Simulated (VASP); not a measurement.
# ZrPt3 (P1) in VASP: a series of runs, part 2 of 2

VASP 6.6.1.

## (3) Single point, r2SCAN+D4

Input file POSCAR:

```
ZrPt3
1.0
    3.9988100000     -0.0015900000     -0.0038900000
   -0.0015900000      4.0371900000     -0.0377000000
   -0.0038900000     -0.0377000000      4.0020200000
Zr Pt
1 3
Direct
    0.9967300000      0.9861900000      0.0070900000
    0.0297500000      0.4898000000      0.4875100000
    0.4797600000      0.0270100000      0.5122200000
    0.5229490239      0.4460506653      0.0427104159
```

Input file INCAR.step1:

```
SYSTEM = ZrPt3
PREC = Accurate
ENCUT = 520
ISMEAR = -1
SIGMA = 0.05
LREAL = .False.
LASPH = .True.
NELM = 100
NBANDS = 29
GGA = PE
ALGO = Normal
EDIFF = 1E-4
LWAVE = .True.
LCHARG = .False.
```

Input file INCAR.step2:

```
SYSTEM = ZrPt3
PREC = Accurate
ENCUT = 520
EDIFF = 1E-7
ISMEAR = -1
SIGMA = 0.05
LREAL = .False.
LASPH = .True.
NELM = 100
ALGO = Normal
ISIF = 2
LWAVE = .False.
LCHARG = .False.
METAGGA = R2SCAN
LMIXTAU = .True.
IVDW = 13
NBANDS = 29
VDW_S6 = 1.0
VDW_S8 = 0.6018749
VDW_A1 = 0.51559235
VDW_A2 = 5.77342911
ISTART = 1
```

Input file KPOINTS:

```
Automatic mesh
0
Gamma
  4 4 4
  0 0 0
```

Potentials or basis: VASP PAW PBE potentials, release 64 (Zr_sv, Pt).

Run with:

```console
cat potpaw_PBE.64/Zr_sv/POTCAR potpaw_PBE.64/Pt/POTCAR > POTCAR
cp INCAR.step1 INCAR
mpirun -np 1 vasp_std > vasp.out
cp INCAR.step2 INCAR
mpirun -np 1 vasp_std > vasp.out
```

OUTCAR:

```text
SYSTEM = ZrPt3
   PREC = Accurate
   ENCUT = 520
   EDIFF = 1E-7
   ISMEAR = -1
   LREAL = .False.
   LASPH = .True.
   NELM = 100
   ISIF = 2
   METAGGA = R2SCAN
   IVDW = 13
   ISTART = 1

 ion  position               nearest neighbor table
   1  0.997  0.986  0.007-   4 2.66   2 2.77   3 2.78   3 2.80   2 2.81   4 2.81   2 2.86   3 2.87
                             4 2.89   3 2.90   2 2.94   4 3.04
   2  0.030  0.490  0.488-   3 2.60   4 2.66   4 2.70   1 2.77   1 2.81   3 2.82   1 2.86   3 2.89
                             1 2.94   4 2.98   4 3.02   3 3.09
   3  0.480  0.027  0.512-   4 2.56   2 2.60   4 2.70   1 2.78   1 2.80   2 2.82   1 2.87   2 2.89
                             1 2.90   4 2.98   2 3.09   4 3.20
   4  0.523  0.446  0.043-   3 2.56   1 2.66   2 2.66   3 2.70   2 2.70   1 2.81   1 2.89   2 2.98
                             3 2.98   2 3.02   1 3.04   3 3.20

  LATTYP: Found a triclinic cell.
 ALAT       =     5.6802785862
 B/A-ratio  =     0.7039817057
 C/A-ratio  =     1.0101529396
 COS(alpha) =     0.0008033432
 COS(beta)  =     0.5099792140
 COS(gamma) =     0.7034256442

  Lattice vectors:

 A1 = (   3.9972200000,   4.0356000000,  -0.0415900000)
 A2 = (   3.9988100000,  -0.0015900000,  -0.0038900000)
 A3 = (   0.0023000000,   4.0748900000,  -4.0397200000)

Analysis of symmetry for initial positions (statically):
=====================================================================
 Subroutine PRICEL returns:
 Original cell was already a primitive cell.

 Routine SETGRP: Setting up the symmetry group for a
 triclinic supercell.

 Subroutine GETGRP returns: Found  1 space group operations
 (whereof  1 operations were pure point group operations)
 out of a pool of  2 trial point group operations.

The static configuration has the point symmetry C_1 .

Analysis of symmetry for dynamics (positions and initial velocities):
=====================================================================
 Subroutine PRICEL returns:
 Original cell was already a primitive cell.

 Routine SETGRP: Setting up the symmetry group for a
[... 131 lines left out ...]
  volume/ion in A,a.u.               =      16.15       108.99
  Fermi-wavevector in a.u.,A,eV,Ry     =   1.418212  2.680032 27.365733  2.011325
  Thomas-Fermi vector in A             =   2.539361
   LORBIT       =      0    0 simple, 1 ext, 2 COOP (PROOUT), +10 PAW based schemes
   METAGGA = R2SCAN    functional components
   LHFCALC =     F    Hartree Fock is set to
   AEXX    =    0.0000 exact exchange contribution
   IVDW    =    13    specifies the selected vdW correction
   LEPSILON=     F    determine dielectric tensor
   LRPA    =     F    only Hartree local field effects (RPA)
 non-spin polarized calculation
  energy-cutoff  :      520.00
  volume of cell :       64.60
 maximum number of plane-waves:      1757
 NGX is ok and might be reduce to    30
   NGX = 15   NGY = 15   NGZ = 15

 number of electron      42.0000001 magnetization

 Free energy of the ion-electron system (eV)
  ---------------------------------------------------
  ext. energy  EPLUGINS =         0.00000000
  ---------------------------------------------------
  free energy    TOTEN  =      -180.95176375 eV

  energy without entropy =     -180.94923651  energy(sigma->0) =     -180.95050013

 E-fermi :  11.7886     XC(G=0): -14.1034

 val. band max:       11.7683648667   @ k =   0.5000   0.5000   0.5000
 cond. band min:      11.8103931980   @ k =   0.5000   0.5000   0.5000
 fundamental gap:      0.0420283313
 Fermi energy:        11.7886395715

 k-point     1 :       0.0000    0.0000    0.0000
  band No.  band energies     occupation
      1     -39.7751      2.00000
      2     -17.1215      2.00000
      3     -17.1046      2.00000
      4     -17.0939      2.00000
      5       1.5896      2.00000
      6       4.2865      2.00000
[... 757 lines left out ...]
     28      17.0570      0.00000
     29      19.3522      0.00000

 [... further k-points ...]

------------------------ aborting loop because EDIFF is reached ----------------------------------------

  DFT-D4 for vdW energy calculation

  Edisp (eV):   -0.80424

  FORCE on cell =-STRESS in cart. coord.  units (eV):
  Direction    XX          YY          ZZ          XY          YZ          ZX
  --------------------------------------------------------------------------------------
  -------------------------------------------------------------------------------------
  Total       3.29571     3.46333     3.97790    -1.31579    -0.55674    -0.16853
  in kB      81.73526    85.89236    98.65374   -32.63214   -13.80730    -4.17972
  external pressure =       88.76 kB  Pullay stress =        0.00 kB

 VOLUME and BASIS-vectors are now :
 -----------------------------------------------------------------------------
  energy-cutoff  :      520.00
  volume of cell :       64.60
      direct lattice vectors                 reciprocal lattice vectors
     3.998810000 -0.001590000 -0.003890000     0.250074675  0.000100768  0.000244024
    -0.001590000  4.037190000 -0.037700000     0.000100768  0.247718869  0.002333670
    -0.003890000 -0.037700000  4.002020000     0.000244024  0.002333670  0.249896035

 POSITION                                       TOTAL-FORCE (eV/Angst)
 -----------------------------------------------------------------------------------
      3.98414      3.97958     -0.01268         0.196164     -0.654502     -0.182956
      0.11629      1.95899      1.93244        -1.489895      1.036080      1.613857
      1.91643      0.08897      2.04703         1.508884     -3.078265      0.813741
      2.09030      1.79835      0.15208        -0.215153      2.696688     -2.244642
 -----------------------------------------------------------------------------------
    total drift:                                0.000128     -0.000014      0.000220

  FREE ENERGIE OF THE ION-ELECTRON SYSTEM (eV)
  ---------------------------------------------------
  free  energy   TOTEN  =      -181.7560051088 eV

  energy  without entropy=     -181.7534778697  energy(sigma->0) =     -181.75474149
```

It took 1.9 min on 1 thread of Intel Xeon 6975P-C (Granite Rapids), shared host; peak memory 0.21 GiB.

What came out:

```
Free energy                : -181.7560 eV
Pressure                   : 8.9 GPa
Largest force              : 3.523 eV/Å
Band gap on the k mesh     : zero (bands 21 and 22 overlap by 1.61 eV)
Dispersion energy per atom : -0.201 eV
```

Forces in eV/Å, atoms in the order of the input:
```
Zr   0.196 -0.655 -0.183
Pt  -1.490  1.036  1.614
Pt   1.509 -3.078  0.814
Pt  -0.215  2.697 -2.245
```

Stress tensor (GPa, compression positive):
```
 8.17 -3.26 -0.42
-3.26  8.59 -1.38
-0.42 -1.38  9.87
```

Levels at points of the mesh, in eV from the Fermi level:
```
           k point  band 17  band 18  band 19  band 20  band 21  band 22  band 23  band 24  band 25  band 26
(0.00, 0.00, 0.00)    -1.18    -0.72    -0.55    -0.52     1.59     1.69     2.01     2.66     2.74     3.89
(0.50, 0.00, 0.00)    -3.04    -2.87    -2.35    -1.91    -1.01     0.37     0.87     1.55     2.06     3.82
(0.00, 0.50, 0.00)    -2.95    -2.89    -2.19    -1.86    -0.71     0.38     0.62     1.55     1.92     3.88
(0.50, 0.50, 0.00)    -3.26    -2.99    -2.88    -2.53    -2.10     0.87     0.93     1.10     1.26     1.91
(0.00, 0.00, 0.50)    -2.80    -2.66    -2.29    -1.90    -0.75     0.17     0.74     1.50     1.91     3.75
(0.50, 0.00, 0.50)    -3.32    -3.13    -2.99    -2.39    -1.95     0.72     0.88     1.25     1.41     1.98
(0.00, 0.50, 0.50)    -3.30    -3.25    -2.94    -2.41    -2.29     0.63     0.91     1.23     1.39     2.04
(0.50, 0.50, 0.50)    -1.37    -1.20    -1.18    -0.69    -0.18    -0.02     0.02     1.39     1.52     1.59
```

Caveat: the k points lie up to 0.39 Å⁻¹ apart, too coarse for converged energies and pressures of a metal; the PAW data sets were made with another functional, which shifts forces and pressure a little; spin-orbit coupling is left out, which moves the levels of the heavy elements.

## (4) Single point, r2SCAN+D4

POSCAR: that of step 3 with these lines changed.

```diff
@@ -11,2 +11,2 @@
     0.4797600000      0.0270100000      0.5122200000
-    0.5229490239      0.4460506653      0.0427104159
+    0.5229539044      0.4460973387      0.0477083366
```

Input file INCAR.step1:

```
PREC = Accurate ; ENCUT = 520
ISMEAR = -1 ; SIGMA = 0.05
LREAL = F ; LASPH = T
NELM = 80 ; NBANDS = 29
GGA = PE ; ALGO = Normal
EDIFF = 1E-4 ; LWAVE = T
LCHARG = F
```

Input file INCAR.step2:

```
PREC = Accurate ; ENCUT = 520
EDIFF = 1E-6 ; ISMEAR = -1
SIGMA = 0.05 ; LREAL = F
LASPH = T ; NELM = 80
ALGO = Normal ; ISIF = 2
LWAVE = F ; LCHARG = T
METAGGA = R2SCAN ; LMIXTAU = T
IVDW = 13 ; VDW_S6 = 1.0
VDW_S8 = 0.6018749 ; VDW_A1 = 0.51559235
VDW_A2 = 5.77342911 ; LELF = T
LVHAR = T ; NBANDS = 29
ISTART = 1
```

Input file KPOINTS:

```
Automatic mesh
0
Gamma
  4 4 4
```

Potentials or basis: VASP PAW PBE potentials, release 64 (Zr_sv, Pt).

Run with:

```console
cat potpaw_PBE.64/Zr_sv/POTCAR potpaw_PBE.64/Pt/POTCAR > POTCAR
cp INCAR.step1 INCAR
mpirun -np 1 vasp_std > vasp.out
cp INCAR.step2 INCAR
mpirun -np 1 vasp_std > vasp.out
```

OUTCAR:

```text
PREC = Accurate
   ENCUT = 520
   EDIFF = 1E-6
   ISMEAR = -1
   LREAL = F
   LASPH = T
   NELM = 80
   ISIF = 2
   METAGGA = R2SCAN
   IVDW = 13
   ISTART = 1

 ion  position               nearest neighbor table
   1  0.997  0.986  0.007-   4 2.66   2 2.77   3 2.78   3 2.80   2 2.81   4 2.81   2 2.86   3 2.87
                             4 2.89   3 2.90   2 2.94   4 3.04
   2  0.030  0.490  0.488-   3 2.60   4 2.65   4 2.69   1 2.77   1 2.81   3 2.82   1 2.86   3 2.89
                             1 2.94   4 2.99   4 3.03   3 3.09
   3  0.480  0.027  0.512-   4 2.54   2 2.60   4 2.71   1 2.78   1 2.80   2 2.82   1 2.87   2 2.89
                             1 2.90   4 2.97   2 3.09   4 3.21
   4  0.523  0.446  0.048-   3 2.54   2 2.65   1 2.66   2 2.69   3 2.71   1 2.81   1 2.89   3 2.97
                             2 2.99   2 3.03   1 3.04   3 3.21

  LATTYP: Found a triclinic cell.
 ALAT       =     5.6802785862
 B/A-ratio  =     0.7039817057
 C/A-ratio  =     1.0101529396
 COS(alpha) =     0.0008033432
 COS(beta)  =     0.5099792140
 COS(gamma) =     0.7034256442

  Lattice vectors:

 A1 = (   3.9972200000,   4.0356000000,  -0.0415900000)
 A2 = (   3.9988100000,  -0.0015900000,  -0.0038900000)
 A3 = (   0.0023000000,   4.0748900000,  -4.0397200000)

Analysis of symmetry for initial positions (statically):
=====================================================================
 Subroutine PRICEL returns:
 Original cell was already a primitive cell.

 Routine SETGRP: Setting up the symmetry group for a
 triclinic supercell.

 Subroutine GETGRP returns: Found  1 space group operations
 (whereof  1 operations were pure point group operations)
 out of a pool of  2 trial point group operations.

The static configuration has the point symmetry C_1 .

Analysis of symmetry for dynamics (positions and initial velocities):
=====================================================================
 Subroutine PRICEL returns:
 Original cell was already a primitive cell.

 Routine SETGRP: Setting up the symmetry group for a
[... 130 lines left out ...]
     AMIX_MAG =   1.60;   BMIX_MAG =  1.00
  volume/ion in A,a.u.               =      16.15       108.99
  Fermi-wavevector in a.u.,A,eV,Ry     =   1.418212  2.680032 27.365733  2.011325
  Thomas-Fermi vector in A             =   2.539361
   LORBIT       =      0    0 simple, 1 ext, 2 COOP (PROOUT), +10 PAW based schemes
   METAGGA = R2SCAN    functional components
   LHFCALC =     F    Hartree Fock is set to
   AEXX    =    0.0000 exact exchange contribution
   IVDW    =    13    specifies the selected vdW correction
   LEPSILON=     F    determine dielectric tensor
   LRPA    =     F    only Hartree local field effects (RPA)
 non-spin polarized calculation
  energy-cutoff  :      520.00
  volume of cell :       64.60
 maximum number of plane-waves:      1757
 NGX is ok and might be reduce to    30
   NGX = 15   NGY = 15   NGZ = 15

 number of electron      42.0000003 magnetization

 Free energy of the ion-electron system (eV)
  ---------------------------------------------------
  ext. energy  EPLUGINS =         0.00000000
  ---------------------------------------------------
  free energy    TOTEN  =      -180.90352537 eV

  energy without entropy =     -180.90097739  energy(sigma->0) =     -180.90225138

 E-fermi :  11.7968     XC(G=0): -14.1016

 val. band max:       11.7720176243   @ k =   0.5000   0.5000   0.5000
 cond. band min:      11.8264283232   @ k =   0.5000   0.5000   0.5000
 fundamental gap:      0.0544106989
 Fermi energy:        11.7968279572

 k-point     1 :       0.0000    0.0000    0.0000
  band No.  band energies     occupation
      1     -39.7705      2.00000
      2     -17.1179      2.00000
      3     -17.0998      2.00000
      4     -17.0893      2.00000
      5       1.5879      2.00000
      6       4.2860      2.00000
[... 757 lines left out ...]
     28      17.0647      0.00000
     29      19.3493      0.00000

 [... further k-points ...]

------------------------ aborting loop because EDIFF is reached ----------------------------------------

  DFT-D4 for vdW energy calculation

  Edisp (eV):   -0.80425

  FORCE on cell =-STRESS in cart. coord.  units (eV):
  Direction    XX          YY          ZZ          XY          YZ          ZX
  --------------------------------------------------------------------------------------
  -------------------------------------------------------------------------------------
  Total       3.51553     3.57277     4.21063    -1.29939    -0.81582    -0.22701
  in kB      87.18693    88.60638   104.42561   -32.22561   -20.23264    -5.62985
  external pressure =       93.41 kB  Pullay stress =        0.00 kB

 VOLUME and BASIS-vectors are now :
 -----------------------------------------------------------------------------
  energy-cutoff  :      520.00
  volume of cell :       64.60
      direct lattice vectors                 reciprocal lattice vectors
     3.998810000 -0.001590000 -0.003890000     0.250074675  0.000100768  0.000244024
    -0.001590000  4.037190000 -0.037700000     0.000100768  0.247718869  0.002333670
    -0.003890000 -0.037700000  4.002020000     0.000244024  0.002333670  0.249896035

 POSITION                                       TOTAL-FORCE (eV/Angst)
 -----------------------------------------------------------------------------------
      3.98414      3.97958     -0.01268         0.196822     -0.659445     -0.181175
      0.11629      1.95899      1.93244        -1.495110      1.040223      1.751855
      1.91643      0.08897      2.04703         1.499509     -3.124653      1.009781
      2.09030      1.79835      0.17208        -0.201221      2.743875     -2.580461
 -----------------------------------------------------------------------------------
    total drift:                                0.000133     -0.000039      0.000206

  FREE ENERGIE OF THE ION-ELECTRON SYSTEM (eV)
  ---------------------------------------------------
  free  energy   TOTEN  =      -181.7077735465 eV

  energy  without entropy=     -181.7052255636  energy(sigma->0) =     -181.70649956
```

Run time: 1.7 min. Hardware: 1 thread of Intel Xeon 6975P-C (Granite Rapids), shared host; peak memory 0.21 GiB.

Results:

| Property | Result |
| --- | --- |
| Free energy | -181.7078 eV |
| Pressure | 9.3 GPa |
| Largest force | 3.772 eV/Å |
| Band gap on the k mesh | zero (bands 21 and 22 overlap by 1.61 eV) |
| Dispersion energy per atom | -0.201 eV |

Forces in eV/Å, atoms in the order of the input:
```
Zr   0.197 -0.659 -0.181
Pt  -1.495  1.040  1.752
Pt   1.500 -3.125  1.010
Pt  -0.201  2.744 -2.580
```

Caveat: the k points lie up to 0.39 Å⁻¹ apart, too coarse for converged energies and pressures of a metal; the PAW data sets were made with another functional, which shifts forces and pressure a little; spin-orbit coupling is left out, which moves the levels of the heavy elements.
